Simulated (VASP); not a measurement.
# Band-edge properties of BN, part 6 of 8

Wanted: where the band edges of BN lie, how heavy the carriers are and how strain moves the gap. The start is a cell from a database of measured crystal structures.

VASP 6.6.1, plane waves and PAW; the level of theory is named at each step.

So far, least gap on mesh and path (eV): step 3 (bands on a dense mesh) 4.12; step 6 (k-mesh 12×12×4, points per path segment 16) 4.12; step 8 (k-mesh 12×12×4, points per path segment 16, strain hydrostatic …) 4.14; step 12 (k-mesh 12×12×4, points per path segment 16, strain along x -0.5 …) 4.10.

The database entry behind the starting cell differs from later determinations by our own check (about 0.3 % short, minor phase), so it need not match the best structure at ambient conditions.

## 14. Bands of the strained cell, strain along x 0.5 %

Level of this step: PBEsol; plane waves and PAW (B, N) (VASP).

Input file INCAR:

```
SYSTEM = BN
PREC = Accurate
ENCUT = 520
EDIFF = 1E-06
NELM = 100
ISMEAR = 0
SIGMA = 0.02
LREAL = .FALSE.
ALGO = Normal
GGA = PS
NBANDS = 22
LORBIT = 11
LWAVE = .FALSE.
LCHARG = .FALSE.
KPAR = 4
ISIF = 2
```

Input file POSCAR:

```
BN
1.0
    2.5107312000      0.0000000000      0.0000000000
   -1.2553656000      2.1635390000      0.0000000000
    0.0000000000      0.0000000000      6.6357000000
B N
2 2
Direct
    0.3331491772      0.6662993544      0.2500000000
    0.6668508228      0.3337006456      0.7500000000
    0.3331467698      0.6662945397      0.7500000000
    0.6668532302      0.3337054603      0.2500000000
```

Input file KPOINTS:

```
Automatic mesh
0
Gamma
12 12 4
0 0 0
```

Input file KPOINTS_OPT:

```
Line mode
16
Line-mode
Reciprocal
  0.00000000   0.00000000   0.00000000 GAMMA
  0.66833755  -0.33416877   0.00000000 X

  0.66833755  -0.33416877   0.00000000 X
  0.50000000   0.00000000   0.00000000 S

  0.50000000   0.00000000   0.00000000 S
  0.50000000   0.00000000   0.50000000 R

  0.50000000   0.00000000   0.50000000 R
  0.66833755  -0.33416877   0.50000000 A

  0.66833755  -0.33416877   0.50000000 A
  0.00000000   0.00000000   0.50000000 Z

  0.00000000   0.00000000   0.50000000 Z
  0.00000000   0.00000000   0.00000000 GAMMA

  0.00000000   0.00000000   0.00000000 GAMMA
  0.00000000   0.50000000   0.00000000 Y

  0.00000000   0.50000000   0.00000000 Y
  0.33166245   0.33416877   0.00000000 X1

  0.33166245   0.33416877   0.00000000 X1
  0.33166245   0.33416877   0.50000000 A1

  0.33166245   0.33416877   0.50000000 A1
  0.00000000   0.50000000   0.50000000 T

  0.00000000   0.50000000   0.50000000 T
  0.00000000   0.50000000   0.00000000 Y

  0.00000000   0.00000000   0.50000000 Z
  0.00000000   0.50000000   0.50000000 T
```

The projector-augmented-wave data sets are B and N (PBE family, release 64).

Launch:

```bash
$ mpirun -np 4 vasp_std
```

What it wrote:

```text
[... set-up lines as in an earlier step ...]
 entering main loop
       N       E                     dE             d eps       ncg     rms          rms(c)
DAV:   1     0.425891386814E+02    0.42589E+02   -0.74393E+03  5692   0.670E+02
DAV:   2    -0.373388369125E+02   -0.79928E+02   -0.74195E+02  7354   0.186E+02
DAV:   3    -0.399787591057E+02   -0.26399E+01   -0.26218E+01  7242   0.297E+01
DAV:   4    -0.399901273139E+02   -0.11368E-01   -0.11368E-01  6212   0.219E+00
[...]
DAV:  11    -0.365548141304E+02   -0.17563E-04   -0.30432E-05  6910   0.387E-02    0.165E-02
DAV:  12    -0.365548355252E+02   -0.21395E-04   -0.23087E-05  6126   0.239E-02    0.264E-03
DAV:  13    -0.365548358342E+02   -0.30899E-06   -0.26782E-07  6108   0.331E-03
   1 F= -.36554836E+02 E0= -.36554836E+02  d E =-.188738E-34
 Start KPOINTS_OPT (optional k-point list driver)
k-point batch [1-129\192]
       N       E                     dE             ncg
DAV:   1     0.838175616232E+02   -0.73997E+05     5692
DAV:   2    -0.957449247544E+04   -0.96583E+04     7234
DAV:   3    -0.989461237888E+04   -0.32012E+03     7218
DAV:   4    -0.989570597466E+04   -0.10936E+01     6216
DAV:   5    -0.989570974426E+04   -0.37696E-02     6960
DAV:   6    -0.989570976527E+04   -0.21006E-04     6504
DAV:   7    -0.989570976540E+04   -0.13091E-06     5868
k-point batch [130-192\192]
       N       E                     dE             ncg
DAV:   1     0.290269415295E+05   -0.45346E+05     2772
DAV:   2     0.244213190518E+05   -0.46056E+04     3456
DAV:   3     0.242693948347E+05   -0.15192E+03     3554
DAV:   4     0.242688442086E+05   -0.55063E+00     3000
DAV:   5     0.242688422807E+05   -0.19279E-02     3414
DAV:   6     0.242688422701E+05   -0.10518E-04     3148
DAV:   7     0.242688422701E+05   -0.62675E-07     2912
```

Wall time 40 s (4 MPI ranks of AMD EPYC 7R43, shared host); peak memory 0.87 GiB; 2.3 min of CPU time.

From OUTCAR (step 14):

```text
  Total       -0.2243672      0.5324899      0.1791858      0.0000000      0.0000000      0.0000000
  in kB       -9.9728284     23.6684751      7.9645726      0.0000000      0.0000000      0.0000000
  external PRESSURE =       7.2200731 kB  Pullay stress =       0.0000000 kB

 POSITION                                       TOTAL-FORCE (eV/Angst)
 -----------------------------------------------------------------------------------
     -0.00000      1.44156      1.65892        -0.000000      0.000474      0.000000
      1.25537      0.72197      4.97677        -0.000000     -0.000474     -0.000000
     -0.00000      1.44155      4.97677        -0.000000     -0.000317      0.000000
      1.25537      0.72198      1.65892         0.000000      0.000317      0.000000
 -----------------------------------------------------------------------------------
    total drift:                               -0.000000      0.000000     -0.000000

  FREE ENERGIE OF THE ION-ELECTRON SYSTEM (eV)
  ---------------------------------------------------
  free  energy   TOTEN  =       -36.5548358342 eV

  energy  without entropy=      -36.5548358342  energy(sigma->0) =      -36.55483583

[... 2 parts as in an earlier step ...]

[... 1 further part left out ...]
[key lines of the parts left out:]
E-fermi :   2.3608
```

The run ends at a pressure of 0.72 GPa, with forces up to 4.7e-4 eV/Å.

## 15. Strained cell, atoms relaxed

INCAR: that of step 14 with these lines changed.

```diff
@@ -10,3 +10,3 @@
 GGA = PS
-NBANDS = 22
+NBANDS = 14
 LORBIT = 11
@@ -15,2 +15,5 @@
 KPAR = 4
+IBRION = 2
+NSW = 30
 ISIF = 2
+EDIFFG = -0.003
```

Input file POSCAR:

```
BN
1.0
    2.4982400000      0.0000000000      0.0000000000
   -1.2491200000      2.1527213050      0.0000000000
    0.0000000000      0.0000000000      6.6357000000
B N
2 2
Direct
    0.3333330000      0.6666670000      0.2500000000
    0.6666670000      0.3333330000      0.7500000000
    0.3333330000      0.6666670000      0.7500000000
    0.6666670000      0.3333330000      0.2500000000
```

KPOINTS is that of step 14.

Launch:

```bash
$ mpirun -np 4 vasp_std
```

What it wrote:

```text
[... set-up lines as in an earlier step ...]
 entering main loop
       N       E                     dE             d eps       ncg     rms          rms(c)
DAV:   1     0.523633828188E+02    0.52363E+02   -0.81989E+03  3636   0.106E+03
DAV:   2    -0.363668600544E+02   -0.88730E+02   -0.80103E+02  5002   0.241E+02
DAV:   3    -0.400561866476E+02   -0.36893E+01   -0.36660E+01  4746   0.497E+01
DAV:   4    -0.400855567829E+02   -0.29370E-01   -0.29355E-01  4224   0.486E+00
[...]
DAV:  11    -0.365466980084E+02   -0.76692E-04   -0.68468E-05  4452   0.704E-02    0.203E-02
DAV:  12    -0.365467037120E+02   -0.57036E-05   -0.19077E-05  3882   0.329E-02    0.216E-03
DAV:  13    -0.365467037697E+02   -0.57683E-07   -0.54439E-07  3642   0.611E-03
   1 F= -.36546704E+02 E0= -.36546704E+02  d E =-.365467E+02
[...]
N       E                     dE             d eps       ncg     rms          rms(c)
DAV:   1    -0.365455871860E+02    0.11165E-02   -0.14097E-01  4344   0.311E+00    0.105E-01
DAV:   2    -0.365456488772E+02   -0.61691E-04   -0.23639E-03  4326   0.432E-01    0.630E-02
DAV:   3    -0.365455554661E+02    0.93411E-04   -0.11183E-04  4580   0.111E-01    0.199E-02
DAV:   4    -0.365455530108E+02    0.24553E-05   -0.47560E-05  4468   0.541E-02    0.673E-03
DAV:   5    -0.365455529514E+02    0.59457E-07   -0.22713E-06  3492   0.136E-02
   2 F= -.36545553E+02 E0= -.36545553E+02  d E =0.115082E-02
 trial-energy change:    0.001151  1 .order    0.001145   -0.001045    0.003335
 step:   0.2371(harm=  0.2386)  dis= 0.00085  next Energy=   -36.546828 (dE=-0.124E-03)
[...]
N       E                     dE             d eps       ncg     rms          rms(c)
DAV:   1    -0.365468516730E+02   -0.12987E-02   -0.81975E-02  4338   0.237E+00    0.810E-02
DAV:   2    -0.365468838532E+02   -0.32180E-04   -0.13670E-03  4344   0.328E-01    0.483E-02
DAV:   3    -0.365468290727E+02    0.54780E-04   -0.66294E-05  4526   0.851E-02    0.154E-02
DAV:   4    -0.365468274375E+02    0.16353E-05   -0.28076E-05  4502   0.417E-02    0.528E-03
DAV:   5    -0.365468274130E+02    0.24471E-07   -0.13304E-06  2882   0.105E-02
   3 F= -.36546827E+02 E0= -.36546827E+02  d E =-.123643E-03
[...]
reached required accuracy - stopping structural energy minimisation
```

Run time: 31 s. Hardware: 4 MPI ranks; peak memory 0.59 GiB.

From OUTCAR (step 15):

```text
  Total        1.0034980      1.7679712      0.1801027      0.0000000      0.0000000      0.0000000
  in kB       45.0524474     79.3737804      8.0857835      0.0000000      0.0000000      0.0000000
  external PRESSURE =      44.1706704 kB  Pullay stress =       0.0000000 kB

 POSITION                                       TOTAL-FORCE (eV/Angst)
 -----------------------------------------------------------------------------------
     -0.00000      1.43431      1.65892        -0.000000      0.000267      0.000000
      1.24912      0.71841      4.97677         0.000000     -0.000267      0.000000
     -0.00000      1.43430      4.97677         0.000000     -0.000760      0.000000
      1.24912      0.71842      1.65892        -0.000000      0.000760      0.000000
 -----------------------------------------------------------------------------------
    total drift:                               -0.000618      0.000359     -0.000143

  FREE ENERGIE OF THE ION-ELECTRON SYSTEM (eV)
  ---------------------------------------------------
  free  energy   TOTEN  =       -36.5468274130 eV

  energy  without entropy=      -36.5468274130  energy(sigma->0) =      -36.54682741

[... 2 parts as in an earlier step ...]

[... 2 further parts left out ...]
[key lines of the parts left out:]
E-fermi :   2.4130
```

## 16. Bands of the strained cell

INCAR: that of step 15 with these lines changed.

```diff
@@ -10,3 +10,3 @@
 GGA = PS
-NBANDS = 14
+NBANDS = 22
 LORBIT = 11
@@ -15,5 +15,2 @@
 KPAR = 4
-IBRION = 2
-NSW = 30
 ISIF = 2
-EDIFFG = -0.003
```

Input file POSCAR:

```
BN
1.0
    2.4982400000      0.0000000000      0.0000000000
   -1.2491200000      2.1527213050      0.0000000000
    0.0000000000      0.0000000000      6.6357000000
B N
2 2
Direct
    0.3331385778      0.6662781556      0.2500000000
    0.6668614222      0.3337218444      0.7500000000
    0.3331363086      0.6662736172      0.7500000000
    0.6668636914      0.3337263828      0.2500000000
```

KPOINTS is that of step 15.

Input file KPOINTS_OPT:

```
Line mode
16
Line-mode
Reciprocal
  0.00000000   0.00000000   0.00000000 GAMMA
  0.66834596  -0.33417298   0.00000000 X

  0.66834596  -0.33417298   0.00000000 X
  0.50000000   0.00000000   0.00000000 S

  0.50000000   0.00000000   0.00000000 S
  0.50000000   0.00000000   0.50000000 R

  0.50000000   0.00000000   0.50000000 R
  0.66834596  -0.33417298   0.50000000 A

  0.66834596  -0.33417298   0.50000000 A
  0.00000000   0.00000000   0.50000000 Z

  0.00000000   0.00000000   0.50000000 Z
  0.00000000   0.00000000   0.00000000 GAMMA

  0.00000000   0.00000000   0.00000000 GAMMA
  0.00000000   0.50000000   0.00000000 Y

  0.00000000   0.50000000   0.00000000 Y
  0.33165404   0.33417298   0.00000000 X1

  0.33165404   0.33417298   0.00000000 X1
  0.33165404   0.33417298   0.50000000 A1

  0.33165404   0.33417298   0.50000000 A1
  0.00000000   0.50000000   0.50000000 T

  0.00000000   0.50000000   0.50000000 T
  0.00000000   0.50000000   0.00000000 Y

  0.00000000   0.00000000   0.50000000 Z
  0.00000000   0.50000000   0.50000000 T
```

Launch:

```bash
$ mpirun -np 4 vasp_std
```

What it wrote:

```text
[... set-up lines as in an earlier step ...]
 entering main loop
       N       E                     dE             d eps       ncg     rms          rms(c)
DAV:   1     0.428921831815E+02    0.42892E+02   -0.74708E+03  5692   0.673E+02
DAV:   2    -0.373698412632E+02   -0.80262E+02   -0.75064E+02  7308   0.186E+02
DAV:   3    -0.400739843319E+02   -0.27041E+01   -0.26837E+01  7220   0.299E+01
DAV:   4    -0.400857737201E+02   -0.11789E-01   -0.11789E-01  6096   0.221E+00
[...]
DAV:  11    -0.365468057312E+02   -0.19235E-04   -0.32093E-05  6860   0.395E-02    0.169E-02
DAV:  12    -0.365468270686E+02   -0.21337E-04   -0.22849E-05  6144   0.238E-02    0.260E-03
DAV:  13    -0.365468273722E+02   -0.30357E-06   -0.26087E-07  6068   0.333E-03
   1 F= -.36546827E+02 E0= -.36546827E+02  d E =-.522194E-11
 Start KPOINTS_OPT (optional k-point list driver)
k-point batch [1-129\192]
       N       E                     dE             ncg
DAV:   1     0.179187019151E+03   -0.74145E+05     5676
DAV:   2    -0.951662036850E+04   -0.96958E+04     7178
DAV:   3    -0.983454019097E+04   -0.31792E+03     7272
DAV:   4    -0.983562621109E+04   -0.10860E+01     6250
DAV:   5    -0.983562991189E+04   -0.37008E-02     6946
DAV:   6    -0.983562993193E+04   -0.20041E-04     6456
DAV:   7    -0.983562993206E+04   -0.12827E-06     5774
k-point batch [130-192\192]
       N       E                     dE             ncg
DAV:   1     0.281746739963E+05   -0.45916E+05     2772
DAV:   2     0.236450373916E+05   -0.45296E+04     3538
DAV:   3     0.234963311545E+05   -0.14871E+03     3566
DAV:   4     0.234958058399E+05   -0.52531E+00     2948
DAV:   5     0.234958040330E+05   -0.18068E-02     3430
DAV:   6     0.234958040233E+05   -0.97673E-05     3146
DAV:   7     0.234958040232E+05   -0.64436E-07     2864
```

It took 42 s on 4 MPI ranks; peak memory 0.86 GiB; 2.4 min of CPU time.

Parts of OUTCAR (step 16):

```text
  Total        1.0057517      1.7689511      0.1830291      0.0000000     -0.0000000      0.0000000
  in kB       45.1536296     79.4177714      8.2171668      0.0000000     -0.0000000      0.0000000
  external PRESSURE =      44.2628560 kB  Pullay stress =       0.0000000 kB

 POSITION                                       TOTAL-FORCE (eV/Angst)
 -----------------------------------------------------------------------------------
     -0.00000      1.43431      1.65892         0.000000      0.000475      0.000000
      1.24912      0.71841      4.97677         0.000000     -0.000475      0.000000
     -0.00000      1.43430      4.97677         0.000000     -0.000291      0.000000
      1.24912      0.71842      1.65892        -0.000000      0.000291     -0.000000
 -----------------------------------------------------------------------------------
    total drift:                               -0.000000      0.000000      0.000000

  FREE ENERGIE OF THE ION-ELECTRON SYSTEM (eV)
  ---------------------------------------------------
  free  energy   TOTEN  =       -36.5468273722 eV

  energy  without entropy=      -36.5468273722  energy(sigma->0) =      -36.54682737

[... 2 parts as in an earlier step ...]

[... 1 further part left out ...]
[key lines of the parts left out:]
E-fermi :   2.3354
```

The run ends at a pressure of 4.43 GPa, with forces up to 4.7e-4 eV/Å.

## 17. Strained cell, atoms relaxed

INCAR: that of step 16 with these lines changed.

```diff
@@ -10,3 +10,3 @@
 GGA = PS
-NBANDS = 22
+NBANDS = 14
 LORBIT = 11
@@ -15,2 +15,5 @@
 KPAR = 4
+IBRION = 2
+NSW = 30
 ISIF = 2
+EDIFFG = -0.003
```

Input file POSCAR:

```
BN
1.0
    2.4982400000      0.0000000000      0.0000000000
   -1.2491200000      2.1743566950      0.0000000000
    0.0000000000      0.0000000000      6.6357000000
B N
2 2
Direct
    0.3333330000      0.6666670000      0.2500000000
    0.6666670000      0.3333330000      0.7500000000
    0.3333330000      0.6666670000      0.7500000000
    0.6666670000      0.3333330000      0.2500000000
```

KPOINTS is that of step 16.

Launch:

```bash
$ mpirun -np 4 vasp_std
```

What it wrote:

```text
[... set-up lines as in an earlier step ...]
 entering main loop
       N       E                     dE             d eps       ncg     rms          rms(c)
DAV:   1     0.531636173673E+02    0.53164E+02   -0.81826E+03  3636   0.106E+03
DAV:   2    -0.362315198666E+02   -0.89395E+02   -0.80647E+02  4964   0.239E+02
DAV:   3    -0.399598847845E+02   -0.37284E+01   -0.37082E+01  4752   0.498E+01
DAV:   4    -0.399899053010E+02   -0.30021E-01   -0.30012E-01  4200   0.492E+00
[...]
DAV:  11    -0.365547349368E+02   -0.76305E-04   -0.69245E-05  4464   0.706E-02    0.198E-02
DAV:  12    -0.365547400281E+02   -0.50913E-05   -0.18621E-05  3894   0.326E-02    0.222E-03
DAV:  13    -0.365547400903E+02   -0.62213E-07   -0.55906E-07  3672   0.613E-03
   1 F= -.36554740E+02 E0= -.36554740E+02  d E =-.365547E+02
[...]
N       E                     dE             d eps       ncg     rms          rms(c)
DAV:   1    -0.365539278141E+02    0.81221E-03   -0.11124E-01  4302   0.275E+00    0.930E-02
DAV:   2    -0.365539799969E+02   -0.52183E-04   -0.18788E-03  4326   0.382E-01    0.552E-02
DAV:   3    -0.365539082287E+02    0.71768E-04   -0.84736E-05  4526   0.965E-02    0.181E-02
DAV:   4    -0.365539056682E+02    0.25605E-05   -0.37825E-05  4510   0.487E-02    0.597E-03
DAV:   5    -0.365539056505E+02    0.17686E-07   -0.20292E-06  3360   0.128E-02
   2 F= -.36553906E+02 E0= -.36553906E+02  d E =0.834440E-03
 trial-energy change:    0.000834  1 .order    0.000842   -0.000827    0.002510
 step:   0.2502(harm=  0.2478)  dis= 0.00080  next Energy=   -36.554844 (dE=-0.104E-03)
[...]
N       E                     dE             d eps       ncg     rms          rms(c)
DAV:   1    -0.365548590671E+02   -0.95340E-03   -0.62586E-02  4296   0.207E+00    0.699E-02
DAV:   2    -0.365548862317E+02   -0.27165E-04   -0.10552E-03  4350   0.288E-01    0.418E-02
DAV:   3    -0.365548445576E+02    0.41674E-04   -0.49887E-05  4520   0.742E-02    0.132E-02
DAV:   4    -0.365548435342E+02    0.10234E-05   -0.21426E-05  4462   0.362E-02    0.450E-03
DAV:   5    -0.365548435071E+02    0.27150E-07   -0.97662E-07  2190   0.914E-03
   3 F= -.36554844E+02 E0= -.36554844E+02  d E =-.103417E-03
[...]
reached required accuracy - stopping structural energy minimisation
```

The job ended after 32 s (4 MPI ranks; peak memory 0.61 GiB).

From OUTCAR (step 17):

```text
  Total        0.5332311     -0.2283815      0.1767508      0.0000000     -0.0000000      0.0000000
  in kB       23.7014197    -10.1512582      7.8563409      0.0000000     -0.0000000      0.0000000
  external PRESSURE =       7.1355008 kB  Pullay stress =       0.0000000 kB

 POSITION                                       TOTAL-FORCE (eV/Angst)
 -----------------------------------------------------------------------------------
     -0.00000      1.45036      1.65892         0.000000     -0.000289      0.000000
      1.24912      0.72400      4.97677        -0.000000      0.000289     -0.000000
     -0.00000      1.45037      4.97677        -0.000000      0.000946     -0.000000
      1.24912      0.72399      1.65892         0.000000     -0.000946     -0.000000
 -----------------------------------------------------------------------------------
    total drift:                                0.000000     -0.000000     -0.000000

  FREE ENERGIE OF THE ION-ELECTRON SYSTEM (eV)
  ---------------------------------------------------
  free  energy   TOTEN  =       -36.5548435071 eV

  energy  without entropy=      -36.5548435071  energy(sigma->0) =      -36.55484351

[... 2 parts as in an earlier step ...]

[... 2 further parts left out ...]
[key lines of the parts left out:]
E-fermi :   2.3197
```

(Continued in part 7 of 8.)

[Lines on the potential files, build, host, timing and source positions are cut from VASP's logs without a mark.]

[Logs are printed without paths, hosts, clocks, repeated set-up lines and the standing remarks that a program may print on its own settings, such as how far it seeks lower states.]

[Hosts, paths, dates, database ids (printed as entryN), source tags and the programs' standing remarks are cut or masked in the printed files.]

[In band tables of VASP the shares of atoms and orbitals are scaled to a sum of 1 inside the atoms' spheres.]
